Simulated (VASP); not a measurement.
# HfOs (Pm-3m) in VASP: settings compared, part 2 of 2

VASP 6.6.1. Earlier steps stand in the parts before.

### Step 3. Single point, r2SCAN

Contents of POSCAR:

```
HfOs
1.0
    3.2022875007      0.0000000000      0.0000000000
    0.0000000000      3.2022875007      0.0000000000
    0.0000000000      0.0000000000      3.2022875007
Hf Os
1 1
Direct
    0.0000000000      0.0000000000      0.0000000000
    0.5000000000      0.5000000000      0.5000000000
```

Contents of INCAR.step1:

```
PREC = Accurate
ENCUT = 520
ISMEAR = -1
SIGMA = 0.1
LREAL = F
LASPH = T
NELM = 60
NBANDS = 16
GGA = PE
ALGO = Normal
EDIFF = 1E-4
LWAVE = T
LCHARG = F
```

Contents of INCAR.step2:

```
PREC = Accurate
ENCUT = 520
EDIFF = 1E-7
ISMEAR = -1
SIGMA = 0.1
LREAL = F
LASPH = T
NELM = 60
ALGO = Normal
ISIF = 2
LWAVE = F
LCHARG = T
METAGGA = R2SCAN
LMIXTAU = T
LELF = T
LVHAR = T
NBANDS = 16
ISTART = 1
```

Contents of KPOINTS:

```
Automatic mesh
0
Gamma
  9 9 9
```

Potentials or basis: VASP PAW PBE potentials, release 64 (Hf_pv, Os).

On the command line:

```bash
$ cat potpaw_PBE.64/Hf_pv/POTCAR potpaw_PBE.64/Os/POTCAR > POTCAR
$ cp INCAR.step1 INCAR
$ mpirun -np 1 vasp_std > vasp.out
$ cp INCAR.step2 INCAR
$ mpirun -np 1 vasp_std > vasp.out
```

OUTCAR:

```text
PREC = Accurate
   ENCUT = 520
   EDIFF = 1E-7
   ISMEAR = -1
   LREAL = F
   LASPH = T
   NELM = 60
   ISIF = 2
   METAGGA = R2SCAN
   ISTART = 1

 ion  position               nearest neighbor table
   1  0.000  0.000  0.000-   2 2.77   2 2.77   2 2.77   2 2.77   2 2.77   2 2.77   2 2.77   2 2.77

   2  0.500  0.500  0.500-   1 2.77   1 2.77   1 2.77   1 2.77   1 2.77   1 2.77   1 2.77   1 2.77

  LATTYP: Found a simple cubic cell.
 ALAT       =     3.2022875007

  Lattice vectors:

 A1 = (   3.2022875007,   0.0000000000,   0.0000000000)
 A2 = (   0.0000000000,   3.2022875007,   0.0000000000)
 A3 = (   0.0000000000,   0.0000000000,   3.2022875007)

Analysis of symmetry for initial positions (statically):
=====================================================================
 Subroutine PRICEL returns:
 Original cell was already a primitive cell.

 Routine SETGRP: Setting up the symmetry group for a
 simple cubic supercell.

 Subroutine GETGRP returns: Found 48 space group operations
 (whereof 48 operations were pure point group operations)
 out of a pool of 48 trial point group operations.

The static configuration has the point symmetry O_h .

Analysis of symmetry for dynamics (positions and initial velocities):
=====================================================================
 Subroutine PRICEL returns:
 Original cell was already a primitive cell.

 Routine SETGRP: Setting up the symmetry group for a
 simple cubic supercell.

 Subroutine GETGRP returns: Found 48 space group operations
 (whereof 48 operations were pure point group operations)
 out of a pool of 48 trial point group operations.

The dynamic configuration has the point symmetry O_h .

 Subroutine INISYM returns: Found 48 space group operations
 (whereof 48 operations are pure point group operations),
 and found     1 'primitive' translations

----------------------------------------------------------------------------------------

[... 106 lines left out ...]
   EFERMI =   0.00;   METHOD = LEGACY
   ISMEAR =    -1;   SIGMA  =   0.10  broadening in eV -4-tet -1-fermi 0-gaus
   EFERMI_NEDOS =   21; number of points for ismear=-14 and -15
   IALGO  =     38    algorithm
   IMIX   =      4    mixing-type and parameters
     AMIX     =   0.40;   BMIX     =  1.00
     AMIX_MAG =   1.60;   BMIX_MAG =  1.00
  volume/ion in A,a.u.               =      16.42       110.80
  Fermi-wavevector in a.u.,A,eV,Ry     =   1.339796  2.531847 24.423183  1.795053
  Thomas-Fermi vector in A             =   2.468160
   LORBIT       =      0    0 simple, 1 ext, 2 COOP (PROOUT), +10 PAW based schemes
   METAGGA = R2SCAN    functional components
   LHFCALC =     F    Hartree Fock is set to
   AEXX    =    0.0000 exact exchange contribution
   IVDW    =     0    specifies the selected vdW correction
   LEPSILON=     F    determine dielectric tensor
   LRPA    =     F    only Hartree local field effects (RPA)
 non-spin polarized calculation
  energy-cutoff  :      520.00
  volume of cell :       32.84
 maximum number of plane-waves:       901
 NGX is ok and might be reduce to    24
   NGX = 11   NGY = 11   NGZ = 11

 number of electron      17.9999999 magnetization

 Free energy of the ion-electron system (eV)
  ---------------------------------------------------
  ext. energy  EPLUGINS =         0.00000000
  ---------------------------------------------------
  free energy    TOTEN  =       -99.79426714 eV

  energy without entropy =      -99.78166885  energy(sigma->0) =      -99.78796800

 E-fermi :   7.2319     XC(G=0): -14.0440

 val. band max:        7.1057959779   @ k =   0.4444   0.4444   0.0000
 cond. band min:       7.2734676100   @ k =   0.4444   0.1111   0.0000
 fundamental gap:      0.1676716321
 Fermi energy:         7.2319381378

 k-point     1 :       0.0000    0.0000    0.0000
  band No.  band energies     occupation
      1     -24.1083      2.00000
      2     -24.1083      2.00000
      3     -24.1083      2.00000
      4      -2.3021      2.00000
      5       1.5966      2.00000
      6       1.5966      2.00000
[... 433 lines left out ...]
      3     -24.1050      2.00000
      4       1.5051      2.00000
      5       1.9405      2.00000
      6       3.8816      2.00000
[... 8 lines left out ...]
     15      15.2009      0.00000
     16      18.9540      0.00000

 [... further k-points ...]
[... 5 lines left out ...]
  --------------------------------------------------------------------------------------
  -------------------------------------------------------------------------------------
  Total        1.9102477      1.9102477      1.9102477     -0.0000000     -0.0000000      0.0000000
  in kB       93.2007283     93.2007283     93.2007283     -0.0000000     -0.0000000      0.0000000
  external PRESSURE =      93.2007283 kB  Pullay stress =       0.0000000 kB

 VOLUME and BASIS-vectors are now :
 -----------------------------------------------------------------------------
  energy-cutoff  :      520.00
  volume of cell :       32.84
      direct lattice vectors                 reciprocal lattice vectors
     3.202287501  0.000000000  0.000000000     0.312276771  0.000000000  0.000000000
     0.000000000  3.202287501  0.000000000     0.000000000  0.312276771  0.000000000
     0.000000000  0.000000000  3.202287501     0.000000000  0.000000000  0.312276771

 POSITION                                       TOTAL-FORCE (eV/Angst)
 -----------------------------------------------------------------------------------
      0.00000      0.00000      0.00000         0.000000      0.000000      0.000000
      1.60114      1.60114      1.60114         0.000000      0.000000      0.000000
 -----------------------------------------------------------------------------------
    total drift:                                0.000000      0.000000     -0.000000

  FREE ENERGIE OF THE ION-ELECTRON SYSTEM (eV)
  ---------------------------------------------------
  free  energy   TOTEN  =       -99.7942671433 eV

  energy  without entropy=      -99.7816688541  energy(sigma->0) =      -99.78796800
```

OUTCAR.step1:

```text
PREC = Accurate
   ENCUT = 520
   ISMEAR = -1
   LREAL = F
   LASPH = T
   NELM = 60
[... 676 lines left out ...]
 -----------------------------------------------------------------------------------
      0.00000      0.00000      0.00000         0.000000      0.000000      0.000000
      1.60114      1.60114      1.60114         0.000000      0.000000      0.000000
 -----------------------------------------------------------------------------------
    total drift:                                0.000000      0.000000     -0.000000

  FREE ENERGIE OF THE ION-ELECTRON SYSTEM (eV)
  ---------------------------------------------------
  free  energy   TOTEN  =       -22.5267512156 eV

  energy  without entropy=      -22.5114945494  energy(sigma->0) =      -22.51912288
```

It took 99 s on 1 thread of Intel Xeon 8259CL, shared host; peak memory 0.16 GiB.

Results:

* Free energy: -99.7943 eV
* Pressure: 9.3 GPa
* Band gap on the k mesh: zero (band 9 reaches 7.33 eV, above the bottom of band 10 at 6.56 eV)

Caveat: the PAW data sets were made with another functional, which shifts forces and pressure a little; spin-orbit coupling is left out, which moves the levels of the heavy elements.

### Step 4. Relaxation of cell and atoms, LDA

This run uses another cell than the first one, of 16.99 Å³/atom, 1.035 times its volume.

Contents of INCAR:

```
SYSTEM = HfOs
ALGO     = Normal         ! electronic algorithm
EDIFF    = 1E-6           ! SCF threshold, eV
EDIFFG   = -0.01          ! ionic threshold
ENCUT    = 600            ! plane-wave cutoff, eV
IBRION   = 2              ! ionic algorithm
ISIF     = 3              ! what is computed and relaxed
ISMEAR   = -1             ! smearing method
LASPH    = .True.         ! aspherical terms in the spheres
LCHARG   = .False.        ! write CHGCAR
LREAL    = .False.        ! projectors in reciprocal space
LWAVE    = .False.        ! write WAVECAR
NELM     = 100            ! most SCF steps
NSW      = 60             ! ionic steps
PREC     = Accurate       ! precision mode
SIGMA    = 0.1            ! smearing width, eV
```

Contents of KPOINTS:

```
k-points
0
Gamma
  7 7 7
  0 0 0
```

Contents of POSCAR:

```
HfOs
1.0
    3.2390000000      0.0000000000      0.0000000000
    0.0000000000      3.2390000000      0.0000000000
    0.0000000000      0.0000000000      3.2390000000
Hf Os
1 1
Direct
    0.0000000000      0.0000000000      0.0000000000
    0.5000000000      0.5000000000      0.5000000000
```

Potentials or basis: VASP PAW LDA potentials, release 64 (Hf_pv, Os).

On the command line:

```bash
$ cat potpaw_LDA.64/Hf_pv/POTCAR potpaw_LDA.64/Os/POTCAR > POTCAR
$ mpirun -np 1 vasp_std > vasp.out
```

OUTCAR:

```text
SYSTEM = HfOs
   EDIFF = 1E-6
   EDIFFG = -0.01
   ENCUT = 600
   IBRION = 2
   ISIF = 3
   ISMEAR = -1
   LASPH = .True.
   LREAL = .False.
   NELM = 100
   NSW = 60
   PREC = Accurate

 ion  position               nearest neighbor table
   1  0.000  0.000  0.000-   2 2.81   2 2.81   2 2.81   2 2.81   2 2.81   2 2.81   2 2.81   2 2.81

   2  0.500  0.500  0.500-   1 2.81   1 2.81   1 2.81   1 2.81   1 2.81   1 2.81   1 2.81   1 2.81

  LATTYP: Found a simple cubic cell.
 ALAT       =     3.2390000000

  Lattice vectors:

 A1 = (   3.2390000000,   0.0000000000,   0.0000000000)
 A2 = (   0.0000000000,   3.2390000000,   0.0000000000)
 A3 = (   0.0000000000,   0.0000000000,   3.2390000000)

Analysis of symmetry for initial positions (statically):
=====================================================================
 Subroutine PRICEL returns:
 Original cell was already a primitive cell.

 Routine SETGRP: Setting up the symmetry group for a
 simple cubic supercell.

 Subroutine GETGRP returns: Found 48 space group operations
 (whereof 48 operations were pure point group operations)
 out of a pool of 48 trial point group operations.

The static configuration has the point symmetry O_h .

Analysis of symmetry for dynamics (positions and initial velocities):
=====================================================================
 Subroutine PRICEL returns:
 Original cell was already a primitive cell.

 Routine SETGRP: Setting up the symmetry group for a
 simple cubic supercell.

 Subroutine GETGRP returns: Found 48 space group operations
 (whereof 48 operations were pure point group operations)
 out of a pool of 48 trial point group operations.

The dynamic configuration has the point symmetry O_h .

 Subroutine INISYM returns: Found 48 space group operations
 (whereof 48 operations are pure point group operations),
 and found     1 'primitive' translations

----------------------------------------------------------------------------------------

                                     Primitive cell

  volume of cell :      33.9807

  direct lattice vectors                    reciprocal lattice vectors
     3.239000000  0.000000000  0.000000000     0.308737265  0.000000000  0.000000000
     0.000000000  3.239000000  0.000000000     0.000000000  0.308737265  0.000000000
     0.000000000  0.000000000  3.239000000     0.000000000  0.000000000  0.308737265

  length of vectors
     3.239000000  3.239000000  3.239000000     0.308737265  0.308737265  0.308737265

  position of ions in fractional coordinates (direct lattice)
     0.000000000  0.000000000  0.000000000
     0.500000000  0.500000000  0.500000000

  ion indices of the primitive-cell ions
   primitive index   ion index
                 1           1
                 2           2

----------------------------------------------------------------------------------------

 KPOINTS: k-points

Automatic generation of k-mesh.
 Grid dimensions read from file:
 generate k-points for:    7    7    7

 Generating k-lattice:

  Cartesian coordinates                     Fractional coordinates (reciprocal lattice)
     0.044105324  0.000000000  0.000000000     0.142857143  0.000000000  0.000000000
     0.000000000  0.044105324  0.000000000     0.000000000  0.142857143  0.000000000
     0.000000000  0.000000000  0.044105324     0.000000000  0.000000000  0.142857143

  Length of vectors
     0.044105324  0.044105324  0.044105324

  Shift w.r.t. Gamma in fractional coordinates (k-lattice)
     0.000000000  0.000000000  0.000000000

 Subroutine IBZKPT returns following result:
 ===========================================

 Found     20 irreducible k-points:

 Following reciprocal coordinates:
            Coordinates               Weight
  0.000000  0.000000  0.000000      1.000000
  0.142857  0.000000  0.000000      6.000000
  0.285714  0.000000  0.000000      6.000000
  0.428571  0.000000  0.000000      6.000000
  0.142857  0.142857  0.000000     12.000000
  0.285714  0.142857  0.000000     24.000000
[... 12 lines left out ...]
  0.428571  0.428571  0.285714     24.000000
  0.428571  0.428571  0.428571      8.000000
   k-points           NKPTS =     20   k-points in BZ     NKDIM =     20   number of bands    NBANDS=     13
   number of dos      NEDOS =    301   number of ions     NIONS =      2
   total plane-waves  NPLWV =  21952
   dimension x,y,z NGX =    28 NGY =   28 NGZ =   28
   dimension x,y,z NGXF=    56 NGYF=   56 NGZF=   56
   ions per type =               1   1
   NGX,Y,Z   is equivalent  to a cutoff of  14.37, 14.37, 14.37 a.u.
   NGXF,Y,Z  is equivalent  to a cutoff of  28.74, 28.74, 28.74 a.u.
 SYSTEM =  HfOs
   PREC   = accura    normal or accurate (medium, high low for compatibility)
   ISTART =      0    job   : 0-new  1-cont  2-samecut
   ICHARG =      2    charge: 1-file 2-atom 10-const
   ISPIN  =      1    spin polarized calculation?
   LNONCOLLINEAR =      F non collinear calculations
   LSORBIT =      F    spin-orbit coupling
   LASPH  =      T    aspherical Exc in radial PAW
   ENCUT  =  600.0 eV  44.10 Ry    6.64 a.u.   6.47  6.47  6.47*2*pi/ulx,y,z
   NELM   =    100;   NELMIN=  2; NELMDL= -5     # of ELM steps
   EDIFF  = 0.1E-05   stopping-criterion for ELM
   LREAL  =      F    real-space projection
   EDIFFG = -.1E-01   stopping-criterion for IOM
   NSW    =     60    number of steps for IOM
   IBRION =      2    ionic relax: 0-MD 1-quasi-New 2-CG
   NFREE  =      1    steps in history (QN), initial steepest desc. (CG)
   ISIF   =      3    stress and relaxation
   ISYM   =      2    0-nonsym 1-usesym 2-fastsym
   POTIM  = 0.5000    time-step for ionic-motion
   TEBEG  =    0.0;   TEEND  =   0.0 temperature during run
   PSTRESS=    0.0 pullay stress
   NELECT =      18.0000    total number of electrons
   NUPDOWN=      -1.0000    fix difference up-down
   EMIN   =  10.00;   EMAX   =-10.00  energy-range for DOS
   EFERMI =   0.00;   METHOD = LEGACY
   ISMEAR =    -1;   SIGMA  =   0.10  broadening in eV -4-tet -1-fermi 0-gaus
   EFERMI_NEDOS =   21; number of points for ismear=-14 and -15
   IALGO  =     38    algorithm
   IMIX   =      4    mixing-type and parameters
     AMIX     =   0.40;   BMIX     =  1.00
     AMIX_MAG =   1.60;   BMIX_MAG =  1.00
  volume/ion in A,a.u.               =      16.99       114.66
  Fermi-wavevector in a.u.,A,eV,Ry     =   1.324610  2.503150 23.872671  1.754592
  Thomas-Fermi vector in A             =   2.454132
   LORBIT       =      0    0 simple, 1 ext, 2 COOP (PROOUT), +10 PAW based schemes
   GGA     = CA    functional components
   LHFCALC =     F    Hartree Fock is set to
   AEXX    =    0.0000 exact exchange contribution
   IVDW    =     0    specifies the selected vdW correction
   LEPSILON=     F    determine dielectric tensor
   LRPA    =     F    only Hartree local field effects (RPA)
 conjugate gradient relaxation of ions
 non-spin polarized calculation
  energy-cutoff  :      600.00
  volume of cell :       33.98
 maximum number of plane-waves:      1145
 NGX is ok and might be reduce to    28
   NGX = 13   NGY = 13   NGZ = 13

--------------------------------------- Ionic step        1  -------------------------------------------

 number of electron      18.0000002 magnetization

 Free energy of the ion-electron system (eV)
  ---------------------------------------------------
  ext. energy  EPLUGINS =         0.00000000
  ---------------------------------------------------
  free energy    TOTEN  =       -24.76205151 eV

  energy without entropy =      -24.75254295  energy(sigma->0) =      -24.75729723

------------------------ aborting loop because EDIFF is reached ----------------------------------------

  FORCE on cell =-STRESS in cart. coord.  units (eV):
  Direction    XX          YY          ZZ          XY          YZ          ZX
  --------------------------------------------------------------------------------------
  -------------------------------------------------------------------------------------
  Total       -1.7720650     -1.7720650     -1.7720650     -0.0000000     -0.0000000     -0.0000000
  in kB      -83.5521049    -83.5521049    -83.5521049     -0.0000000     -0.0000000     -0.0000000
  external PRESSURE =     -83.5521049 kB  Pullay stress =       0.0000000 kB
[... 93 lines left out ...]
  energy  without entropy=      -24.7830934139  energy(sigma->0) =      -24.78818850

--------------------------------------- Ionic step        4  -------------------------------------------

 number of electron      18.0000000 magnetization

 Free energy of the ion-electron system (eV)
  ---------------------------------------------------
  ext. energy  EPLUGINS =         0.00000000
  ---------------------------------------------------
  free energy    TOTEN  =       -24.79333437 eV

  energy without entropy =      -24.78310377  energy(sigma->0) =      -24.78821907

 E-fermi :   7.1961     XC(G=0): -13.1110

 val. band max:        7.1880751859   @ k =   0.4286   0.4286   0.0000
 cond. band min:       7.5243191984   @ k =   0.4286   0.1429   0.0000
 fundamental gap:      0.3362440125
 Fermi energy:         7.1960885793

 k-point     1 :       0.0000    0.0000    0.0000
  band No.  band energies     occupation
      1     -22.7721      2.00000
      2     -22.7721      2.00000
      3     -22.7721      2.00000
      4      -1.7478      2.00000
      5       1.8058      2.00000
      6       1.8058      2.00000
      7       5.7369      2.00000
      8       5.7369      2.00000
      9       5.7369      2.00000
     10       9.8931      0.00000
     11       9.8931      0.00000
     12      13.6111      0.00000
     13      13.6111      0.00000
[... 331 lines left out ...]
  FREE ENERGIE OF THE ION-ELECTRON SYSTEM (eV)
  ---------------------------------------------------
  free  energy   TOTEN  =       -24.7933343700 eV

  energy  without entropy=      -24.7831037743  energy(sigma->0) =      -24.78821907

 reached required accuracy - stopping structural energy minimisation
```

Run time: 62 s. Hardware: 1 thread of Intel Xeon 8259CL, shared host; peak memory 0.16 GiB.

Results:

* Free energy: -24.7933 eV
* Relaxed volume: 16.41 Å³/atom
* Relaxed cell: a = 3.202 Å, b = 3.202 Å, c = 3.202 Å, α = 90.00°, β = 90.00°, γ = 90.00°
* Space group after relaxing (to 0.05 Å): Pm-3m (No. 221)
* Energy gained by relaxing: 15.6 meV/atom
* Ionic steps: 4
* Pressure after relaxing: 0.0 GPa
* Band gap on the k mesh: zero (band 9 reaches 7.19 eV, above the bottom of band 10 at 6.65 eV)

Step by step:
| step | energy change (eV) | largest force (eV/Å) | pressure (GPa) | volume (Å³) |
| --- | --- | --- | --- | --- |
| 1 | 0.0000 | 0.0000 | -8.36 | 33.98 |
| 2 | 0.2327 | 0.0000 | 30.47 | 29.81 |
| 3 | -0.0312 | 0.0000 | -0.37 | 32.87 |
| 4 | -0.0313 | 0.0000 | -0.05 | 32.82 |

Final structure:
```xyz
2
Lattice="3.2018 0.0000 0.0000 0.0000 3.2018 0.0000 0.0000 0.0000 3.2018" Properties=species:S:1:pos:R:3 pbc="T T T"
Hf    0.0000    0.0000    0.0000
Os    1.6009    1.6009    1.6009
```

Caveat: spin-orbit coupling is left out, which moves the levels of the heavy elements.

### Step 5. Summary

```tsv
task	level	potentials or basis	cell	k mesh	cutoff (eV)	gap on the mesh (eV)	pressure (GPa)
single point	LDA	VASP PAW LDA potentials, release 64 (Hf_pv, Os)	a = 3.202 Å, 2 atoms	7 × 7 × 7	520	none	-0.2
single point	r2SCAN	VASP PAW PBE potentials, release 64 (Hf_pv, Os)	a = 3.202 Å, 2 atoms	9 × 9 × 9	520	none	9.3
relaxation of cell and atoms	LDA	VASP PAW LDA potentials, release 64 (Hf_pv, Os)	relaxed from a = 3.239 Å, 2 atoms	7 × 7 × 7	600	none	0.0
```

Alike in all rows: no spin polarisation; smearing fermi-dirac 0.1 eV.

Caveats: spin-orbit coupling is left out, which moves the levels of the heavy elements; the PAW data sets were made with another functional, which shifts forces and pressure a little (some runs).

Total energies depend on the potentials used, so only differences within one code and one set of settings carry meaning.
